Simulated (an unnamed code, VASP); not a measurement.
# K3Cd16 (P4/nnc) in two plane-wave programs, part 2 of 2

Wanted: the spread between two codes on one cell, functional and k mesh. Of the first pair: The structure shown is the start of the unnamed-code relaxation below; VASP solves that cell, so the two are compared at the walk's first step.

VASP 6.6.1 and the unnamed code.

So far. Step 3 (VASP: single point, PBEsol, start cell, pair 1): The run ends at a pressure of -1.90 GPa, with forces up to 0.018 eV/Å.

### 5. The unnamed code: relaxation, PBEsol

This run makes the geometry at which the two programs are then compared. The cell compared in this pair holds 941.32 Å³, against 972.96 Å³ for the pair before.

The structure compared here is the end of the unnamed-code relaxation.

This is the run of step 2 again, met here at its other cell.

### 6. VASP: single point, PBEsol, relaxed cell, pair 2

The same cell, functional, mesh and smearing now go to VASP, with its own data sets.

Contents of INCAR:

```
SYSTEM = K3Cd16
PREC = Accurate
ENCUT = 500
EDIFF = 1E-06
NELM = 120
ISMEAR = -1
SIGMA = 0.05
LREAL = Auto
ALGO = Normal
GGA = PS
NBANDS = 256
LORBIT = 11
LWAVE = .FALSE.
LCHARG = .FALSE.
ISIF = 2
LASPH = .TRUE.
GGA_COMPAT = .FALSE.
KPAR = 4
```

Contents of POSCAR:

```
K3Cd16
1.0
    9.0799201695      0.0000000000      0.0000000000
    0.0000000000      9.0799201695      0.0000000000
    0.0000000000      0.0000000000     11.4175990495
K Cd
6 32
Direct
    0.5000000000      0.5000000000      0.5000000000
    0.0000000000      0.0000000000      0.0000000000
    0.5000000000      0.5000000000      0.1661392537
    0.5000000000      0.5000000000      0.8338607463
    0.0000000000      0.0000000000      0.3338607463
    0.0000000000      0.0000000000      0.6661392537
    0.1555362470      0.3606812632      0.6874578867
    0.8444637530      0.6393187368      0.6874578867
    0.8444637530      0.3606812632      0.3125421133
    0.1555362470      0.6393187368      0.3125421133
    0.3444637530      0.1393187368      0.8125421133
    0.6555362470      0.8606812632      0.8125421133
    0.6555362470      0.1393187368      0.1874578867
    0.3444637530      0.8606812632      0.1874578867
    0.3606812632      0.1555362470      0.3125421133
    0.6393187368      0.8444637530      0.3125421133
    0.3606812632      0.8444637530      0.6874578867
    0.6393187368      0.1555362470      0.6874578867
    0.1393187368      0.3444637530      0.1874578867
    0.8606812632      0.6555362470      0.1874578867
    0.1393187368      0.6555362470      0.8125421133
    0.8606812632      0.3444637530      0.8125421133
    0.6505390030      0.8559946556      0.5624196169
    0.3494609970      0.1440053444      0.5624196169
    0.3494609970      0.8559946556      0.4375803831
    0.6505390030      0.1440053444      0.4375803831
    0.8494609970      0.6440053444      0.9375803831
    0.1505390030      0.3559946556      0.9375803831
    0.1505390030      0.6440053444      0.0624196169
    0.8494609970      0.3559946556      0.0624196169
    0.8559946556      0.6505390030      0.4375803831
    0.1440053444      0.3494609970      0.4375803831
    0.8559946556      0.3494609970      0.5624196169
    0.1440053444      0.6505390030      0.5624196169
    0.6440053444      0.8494609970      0.0624196169
    0.3559946556      0.1505390030      0.0624196169
    0.6440053444      0.1505390030      0.9375803831
    0.3559946556      0.8494609970      0.9375803831
```

Contents of KPOINTS:

```
Automatic mesh
0
Gamma
5 5 4
0 0 0
```

The projector-augmented-wave data sets are K_sv and Cd (PBE family, release 64).

Launch:

```bash
mpirun -np 4 vasp_std
```

Output:

```text
[banner, memory and clock lines left out]
running    4 mpi-ranks, on    1 nodes
[...]
[... a notice as in an earlier step ...]

 LDA part: xc-table for (Slater+PW92), standard interpolation
 POSCAR, INCAR and KPOINTS ok, starting setup
[...]
entering main loop
       N       E                     dE             d eps       ncg     rms          rms(c)
DAV:   1     0.372906329904E+04    0.37291E+04   -0.22023E+05  9216   0.163E+03
DAV:   2     0.139094516499E+03   -0.35900E+04   -0.34971E+04  9344   0.466E+02
DAV:   3    -0.478656960704E+02   -0.18696E+03   -0.18472E+03 10328   0.110E+02
DAV:   4    -0.522838246665E+02   -0.44181E+01   -0.43711E+01 11992   0.111E+01
[...]
DAV:  11    -0.489692008156E+02   -0.14406E-04   -0.81556E-05 12280   0.164E-02    0.183E-02
DAV:  12    -0.489692083695E+02   -0.75540E-05   -0.12585E-05  6800   0.659E-03    0.491E-03
DAV:  13    -0.489692088421E+02   -0.47260E-06   -0.13609E-06  6984   0.230E-03
   1 F= -.48969209E+02 E0= -.48922150E+02  d E =-.941184E-01
```

OUTCAR, selected parts (step 6):

```text
  Total        1.1612636      1.1612636      2.2476654      0.0000000      0.0000000     -0.0000000
  in kB        1.9765261      1.9765261      3.8256338      0.0000000      0.0000000     -0.0000000
  external PRESSURE =       2.5928953 kB  Pullay stress =       0.0000000 kB

 POSITION                                       TOTAL-FORCE (eV/Angst)
 -----------------------------------------------------------------------------------
      4.53996      4.53996      5.70880         0.000000      0.000000     -0.000000
      0.00000      0.00000      0.00000         0.000000      0.000000     -0.000000
      4.53996      4.53996      1.89691         0.000000      0.000000      0.003452
      4.53996      4.53996      9.52069         0.000000      0.000000     -0.003452
      0.00000      0.00000      3.81189         0.000000      0.000000     -0.003452
      0.00000      0.00000      7.60571         0.000000      0.000000      0.003452
      1.41226      3.27496      7.84912         0.006208     -0.002118      0.001073
      7.66766      5.80496      7.84912        -0.006208      0.002118      0.001073
      7.66766      3.27496      3.56848        -0.006208     -0.002118     -0.001073
      1.41226      5.80496      3.56848         0.006208      0.002118     -0.001073
      3.12770      1.26500      9.27728        -0.006208      0.002118     -0.001073
      5.95222      7.81492      9.27728         0.006208     -0.002118     -0.001073
      5.95222      1.26500      2.14032         0.006208      0.002118      0.001073
      3.12770      7.81492      2.14032        -0.006208     -0.002118      0.001073
[...]
-----------------------------------------------------------------------------------
    total drift:                                0.000000     -0.000000     -0.000000

  FREE ENERGIE OF THE ION-ELECTRON SYSTEM (eV)
  ---------------------------------------------------
  free  energy   TOTEN  =       -48.9692088421 eV

  energy  without entropy=      -48.8750904654  energy(sigma->0) =      -48.92214965

[... 1 part as in an earlier step ...]

[... 2 further parts left out ...]
[key lines of the parts left out:]
E-fermi :   2.0087
```

The run ends at a pressure of 0.26 GPa, with forces up to 0.0066 eV/Å.

### 7. Side by side

What differs besides the data sets and the points named for the pairs above, as far as they apply: the data sets hold 694 valence electrons in the unnamed code (on its PAW soft_1 files) and 438 in VASP; the cutoff is 420 eV in the unnamed code and 500 eV in VASP (PREC = Accurate, projectors in real space); the unnamed code's pressure holds a Pulay correction, VASP's none. Total energies have different zeros and are not compared.

The two programs side by side:

```tsv
quantity	unnamed code	VASP	difference
pressure (GPa)	-0.01	0.26	-0.27
```

The largest component of a force difference here is 5 meV/Å.

### 8. Summary of results

```
r.m.s. force difference (single point, PBEsol, start cell, pair 1)  : 3.1 meV/Å
difference in pressure (single point, PBEsol, relaxed cell, pair 2) : -0.27 GPa
```

The difference in pressure is -0.27 GPa (single point, PBEsol, relaxed cell, pair 2), within the 1 GPa picked in this series as the mark of a large difference. The data sets hold unlike numbers of valence electrons (694 in the unnamed code and 438 in VASP), so part of the differences may come from the potentials. How closely two codes agree says nothing of how well the functional describes the real material.

[Lines on the potential files, build, host, timing and source positions are cut from VASP's logs without a mark.]

[Logs are printed without paths, hosts, clocks, repeated set-up lines and the standing remarks that a program may print on its own settings, such as how far it seeks lower states.]

[Hosts, paths, dates, database ids (printed as entryN), source tags and the programs' standing remarks are cut or masked in the printed files.]

[VASP runs that did not converge can be left out without a line of their own.]
